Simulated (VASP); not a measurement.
# Mg2Ge (Fm-3m) in VASP: further runs

Mg2Ge is run at these levels: BLYP, r2SCAN, PBEsol; tasks: single point.

Program: VASP 6.6.1. These are calculated values, not measurements. Logs are shortened: lines on timing, memory, paths and dates and some standing lists are left out, and cuts for length are marked.

## (1) The cell of the first run

Symmetry: Fm-3m, No. 225, cubic system. The conventional cell has a = 6.378 Å, b = 6.378 Å, c = 6.378 Å, α = 90.00°, β = 90.00°, γ = 90.00°. Within 3.6 Å of Mg (site symmetry -43m) lie 4 Ge at 2.76 Å and 6 Mg at 3.19 Å. Ge (site symmetry m-3m) has 8 Mg at 2.76 Å within 3.6 Å.

## (2) Single point, BLYP

File INCAR:

```
  AGGAC = 1.0
  AGGAX = 1.0
  ALDAC = 0.0
  ALDAX = 1.0
  ALGO = Normal
  EDIFF = 1E-6
  ENCUT = 600
  GGA = B5
  GGA_COMPAT = F
  ISIF = 2
  ISMEAR = 0
  LASPH = T
  LCHARG = F
  LREAL = F
  LWAVE = F
  NBANDS = 16
  NELM = 120
  PREC = Accurate
  SIGMA = 0.01
```

File KPOINTS:

```
k-points
0
Gamma
  8 8 8
```

File POSCAR:

```
Mg2Ge
1.0
    0.0000000000      3.1890000000      3.1890000000
    3.1890000000      0.0000000000      3.1890000000
    3.1890000000      3.1890000000      0.0000000000
Mg Ge
2 1
Direct
    0.2500000000      0.2500000000      0.2500000000
    0.7500000000      0.7500000000      0.7500000000
    0.0000000000      0.0000000000      0.0000000000
```

Potentials or basis: VASP PAW PBE potentials, release 64 (Mg, Ge_d).

Command:

```
$ cat potpaw_PBE.64/Mg/POTCAR potpaw_PBE.64/Ge_d/POTCAR > POTCAR
$ mpirun -np 1 vasp_std > vasp.out
```

OUTCAR:

```text
EDIFF = 1E-6
   ENCUT = 600
   GGA = B5
   ISIF = 2
   ISMEAR = 0
   LASPH = T
   LREAL = F
   NELM = 120
   PREC = Accurate

 ion  position               nearest neighbor table
   1  0.250  0.250  0.250-   3 2.76   3 2.76   3 2.76   3 2.76   2 3.19   2 3.19   2 3.19   2 3.19
                             2 3.19   2 3.19
   2  0.750  0.750  0.750-   3 2.76   3 2.76   3 2.76   3 2.76   1 3.19   1 3.19   1 3.19   1 3.19
                             1 3.19   1 3.19
   3  0.000  0.000  0.000-   2 2.76   2 2.76   2 2.76   1 2.76   2 2.76   1 2.76   1 2.76   1 2.76

  LATTYP: Found a face centered cubic cell.
 ALAT       =     6.3780000000

  Lattice vectors:

 A1 = (   0.0000000000,   3.1890000000,   3.1890000000)
 A2 = (   3.1890000000,   0.0000000000,   3.1890000000)
 A3 = (   3.1890000000,   3.1890000000,   0.0000000000)

Analysis of symmetry for initial positions (statically):
=====================================================================
 Subroutine PRICEL returns:
 Original cell was already a primitive cell.

 Routine SETGRP: Setting up the symmetry group for a
 face centered cubic supercell.

 Subroutine GETGRP returns: Found 48 space group operations
 (whereof 48 operations were pure point group operations)
 out of a pool of 48 trial point group operations.

The static configuration has the point symmetry O_h .

Analysis of symmetry for dynamics (positions and initial velocities):
=====================================================================
 Subroutine PRICEL returns:
 Original cell was already a primitive cell.

 Routine SETGRP: Setting up the symmetry group for a
 face centered cubic supercell.

 Subroutine GETGRP returns: Found 48 space group operations
 (whereof 48 operations were pure point group operations)
 out of a pool of 48 trial point group operations.

The dynamic configuration has the point symmetry O_h .

 Subroutine INISYM returns: Found 48 space group operations
 (whereof 48 operations are pure point group operations),
 and found     1 'primitive' translations

----------------------------------------------------------------------------------------

                                     Primitive cell

  volume of cell :      64.8625

  direct lattice vectors                    reciprocal lattice vectors
     0.000000000  3.189000000  3.189000000    -0.156788962  0.156788962  0.156788962
     3.189000000  0.000000000  3.189000000     0.156788962 -0.156788962  0.156788962
     3.189000000  3.189000000  0.000000000     0.156788962  0.156788962 -0.156788962

  length of vectors
     4.509927050  4.509927050  4.509927050     0.271566448  0.271566448  0.271566448

  position of ions in fractional coordinates (direct lattice)
     0.250000000  0.250000000  0.250000000
     0.750000000  0.750000000  0.750000000
     0.000000000  0.000000000  0.000000000

  ion indices of the primitive-cell ions
   primitive index   ion index
                 1           1
                 2           2
                 3           3

----------------------------------------------------------------------------------------

 KPOINTS: k-points

Automatic generation of k-mesh.
 Grid dimensions read from file:
 generate k-points for:    8    8    8

 Generating k-lattice:

  Cartesian coordinates                     Fractional coordinates (reciprocal lattice)
    -0.019598620  0.019598620  0.019598620     0.125000000  0.000000000  0.000000000
     0.019598620 -0.019598620  0.019598620     0.000000000  0.125000000  0.000000000
     0.019598620  0.019598620 -0.019598620     0.000000000  0.000000000  0.125000000

  Length of vectors
     0.033945806  0.033945806  0.033945806

  Shift w.r.t. Gamma in fractional coordinates (k-lattice)
     0.000000000  0.000000000  0.000000000

 Subroutine IBZKPT returns following result:
 ===========================================

 Found     29 irreducible k-points:

 Following reciprocal coordinates:
            Coordinates               Weight
  0.000000  0.000000  0.000000      1.000000
  0.125000  0.000000  0.000000      8.000000
  0.250000  0.000000  0.000000      8.000000
  0.375000  0.000000  0.000000      8.000000
  0.500000  0.000000  0.000000      4.000000
  0.125000  0.125000  0.000000      6.000000
[... 16 lines left out ...]
  0.500000  0.250000  0.125000     48.000000
 -0.375000  0.250000  0.125000     24.000000
 [... further k-points ...]
   k-points           NKPTS =     29   k-points in BZ     NKDIM =     29   number of bands    NBANDS=     16
   number of dos      NEDOS =    301   number of ions     NIONS =      3
   total plane-waves  NPLWV =  46656
   dimension x,y,z NGX =    36 NGY =   36 NGZ =   36
   dimension x,y,z NGXF=    72 NGYF=   72 NGZF=   72
   ions per type =               2   1
   NGX,Y,Z   is equivalent  to a cutoff of  13.27, 13.27, 13.27 a.u.
   NGXF,Y,Z  is equivalent  to a cutoff of  26.54, 26.54, 26.54 a.u.
 SYSTEM =  unknown system
   PREC   = accura    normal or accurate (medium, high low for compatibility)
   ISTART =      0    job   : 0-new  1-cont  2-samecut
   ICHARG =      2    charge: 1-file 2-atom 10-const
   ISPIN  =      1    spin polarized calculation?
   LNONCOLLINEAR =      F non collinear calculations
   LSORBIT =      F    spin-orbit coupling
   LASPH  =      T    aspherical Exc in radial PAW
   ENCUT  =  600.0 eV  44.10 Ry    6.64 a.u.   9.01  9.01  9.01*2*pi/ulx,y,z
   NELM   =    120;   NELMIN=  2; NELMDL= -5     # of ELM steps
   EDIFF  = 0.1E-05   stopping-criterion for ELM
   LREAL  =      F    real-space projection
   EDIFFG = 0.1E-04   stopping-criterion for IOM
   NSW    =      0    number of steps for IOM
   IBRION =     -1    ionic relax: 0-MD 1-quasi-New 2-CG
   NFREE  =      0    steps in history (QN), initial steepest desc. (CG)
   ISIF   =      2    stress and relaxation
   ISYM   =      2    0-nonsym 1-usesym 2-fastsym
   POTIM  = 0.5000    time-step for ionic-motion
   TEBEG  =    0.0;   TEEND  =   0.0 temperature during run
   PSTRESS=    0.0 pullay stress
   NELECT =      18.0000    total number of electrons
   NUPDOWN=      -1.0000    fix difference up-down
   EMIN   =  10.00;   EMAX   =-10.00  energy-range for DOS
   EFERMI =   0.00;   METHOD = LEGACY
   ISMEAR =     0;   SIGMA  =   0.01  broadening in eV -4-tet -1-fermi 0-gaus
   EFERMI_NEDOS =   21; number of points for ismear=-14 and -15
   IALGO  =     38    algorithm
   IMIX   =      4    mixing-type and parameters
     AMIX     =   0.40;   BMIX     =  1.00
     AMIX_MAG =   1.60;   BMIX_MAG =  1.00
  volume/ion in A,a.u.               =      21.62       145.90
  Fermi-wavevector in a.u.,A,eV,Ry     =   1.067828  2.017902 15.514122  1.140256
  Thomas-Fermi vector in A             =   2.203456
   LORBIT       =      0    0 simple, 1 ext, 2 COOP (PROOUT), +10 PAW based schemes
   GGA     = B5    functional components
   LHFCALC =     F    Hartree Fock is set to
   AEXX    =    0.0000 exact exchange contribution
   IVDW    =     0    specifies the selected vdW correction
   LEPSILON=     F    determine dielectric tensor
   LRPA    =     F    only Hartree local field effects (RPA)
 non-spin polarized calculation
 Gauss-broadening in eV      SIGMA  =   0.01
  energy-cutoff  :      600.00
  volume of cell :       64.86
 maximum number of plane-waves:      2200
   NGX = 17   NGY = 17   NGZ = 17

 number of electron      18.0000009 magnetization

 Free energy of the ion-electron system (eV)
  ---------------------------------------------------
  ext. energy  EPLUGINS =         0.00000000
  ---------------------------------------------------
  free energy    TOTEN  =        -6.41911363 eV

  energy without entropy =       -6.41911363  energy(sigma->0) =       -6.41911363

 E-fermi :   4.1354     XC(G=0):  -8.5176

 val. band max:        3.9893796193   @ k =   0.0000   0.0000   0.0000
 cond. band min:       4.4371865533   @ k =   0.5000   0.5000   0.0000
 fundamental gap:      0.4478069340
 Fermi energy:         4.1353882347

 k-point     1 :       0.0000    0.0000    0.0000
  band No.  band energies     occupation
      1     -19.5563      2.00000
      2     -19.5563      2.00000
      3     -19.5563      2.00000
      4     -19.5372      2.00000
      5     -19.5372      2.00000
      6      -5.7570      2.00000
[... 8 lines left out ...]
     15      10.2428      0.00000
     16      10.2428      0.00000

 k-point     2 :       0.1250    0.0000    0.0000
  band No.  band energies     occupation
      1     -19.5563      2.00000
      2     -19.5561      2.00000
      3     -19.5561      2.00000
      4     -19.5372      2.00000
      5     -19.5372      2.00000
      6      -5.6299      2.00000
[... 8 lines left out ...]
     15       9.4761      0.00000
     16      10.5365      0.00000

 k-point     3 :       0.2500    0.0000    0.0000
  band No.  band energies     occupation
      1     -19.5562      2.00000
      2     -19.5557      2.00000
      3     -19.5557      2.00000
      4     -19.5371      2.00000
      5     -19.5371      2.00000
      6      -5.2758      2.00000
[... 8 lines left out ...]
     15       9.4221      0.00000
     16      10.0377      0.00000

 k-point     4 :       0.3750    0.0000    0.0000
  band No.  band energies     occupation
      1     -19.5561      2.00000
      2     -19.5553      2.00000
      3     -19.5553      2.00000
      4     -19.5370      2.00000
      5     -19.5370      2.00000
      6      -4.8127      2.00000
[... 8 lines left out ...]
     15      10.6533      0.00000
     16      10.9163      0.00000
[... 324 lines left out ...]
 k-point    22 :       0.3750    0.2500    0.1250
  band No.  band energies     occupation
      1     -19.5565      2.00000
      2     -19.5552      2.00000
      3     -19.5552      2.00000
      4     -19.5374      2.00000
      5     -19.5367      2.00000
      6      -4.9802      2.00000
[... 8 lines left out ...]
     15      11.7458      0.00000
     16      12.2723      0.00000

 k-point    23 :       0.5000    0.2500    0.1250
  band No.  band energies     occupation
      1     -19.5562      2.00000
      2     -19.5553      2.00000
      3     -19.5548      2.00000
      4     -19.5373      2.00000
      5     -19.5367      2.00000
      6      -4.5644      2.00000
[... 8 lines left out ...]
     15      11.7512      0.00000
     16      12.2410      0.00000

 k-point    24 :      -0.3750    0.2500    0.1250
  band No.  band energies     occupation
      1     -19.5559      2.00000
      2     -19.5555      2.00000
      3     -19.5546      2.00000
      4     -19.5372      2.00000
      5     -19.5367      2.00000
      6      -4.3474      2.00000
[... 8 lines left out ...]
     15      11.6231      0.00000
     16      12.6401      0.00000

 [... further k-points ...]

------------------------ aborting loop because EDIFF is reached ----------------------------------------

  FORCE on cell =-STRESS in cart. coord.  units (eV):
  Direction    XX          YY          ZZ          XY          YZ          ZX
  --------------------------------------------------------------------------------------
  -------------------------------------------------------------------------------------
  Total        0.8406249      0.8406249      0.8406249      0.0000000      0.0000000     -0.0000000
  in kB       20.7643937     20.7643937     20.7643937      0.0000000      0.0000000     -0.0000000
  external PRESSURE =      20.7643937 kB  Pullay stress =       0.0000000 kB

 VOLUME and BASIS-vectors are now :
 -----------------------------------------------------------------------------
  energy-cutoff  :      600.00
  volume of cell :       64.86
      direct lattice vectors                 reciprocal lattice vectors
     0.000000000  3.189000000  3.189000000    -0.156788962  0.156788962  0.156788962
     3.189000000  0.000000000  3.189000000     0.156788962 -0.156788962  0.156788962
     3.189000000  3.189000000  0.000000000     0.156788962  0.156788962 -0.156788962

 POSITION                                       TOTAL-FORCE (eV/Angst)
 -----------------------------------------------------------------------------------
      1.59450      1.59450      1.59450         0.000000      0.000000      0.000000
      4.78350      4.78350      4.78350        -0.000000     -0.000000     -0.000000
      0.00000      0.00000      0.00000        -0.000000      0.000000     -0.000000
 -----------------------------------------------------------------------------------
    total drift:                               -0.000000      0.000000      0.000000

  FREE ENERGIE OF THE ION-ELECTRON SYSTEM (eV)
  ---------------------------------------------------
  free  energy   TOTEN  =        -6.4191136289 eV

  energy  without entropy=       -6.4191136289  energy(sigma->0) =       -6.41911363
```

Run time: 42 s. Hardware: 1 thread of Intel Xeon Platinum 8259CL at 2.50GHz (Skylake/Cascade Lake), shared host; peak memory 0.22 GiB.

What came out:

```yaml
Free_energy: -6.4191 eV
Pressure: 2.1 GPa
Band_gap_on_the_k_mesh: 0.45 eV (least direct gap 1.15 eV)
```

Caveat: semilocal functionals underestimate gaps, and a narrow one can read as zero; the PAW data sets were made with another functional, which shifts forces and pressure a little.

[end of part 1 of 2]
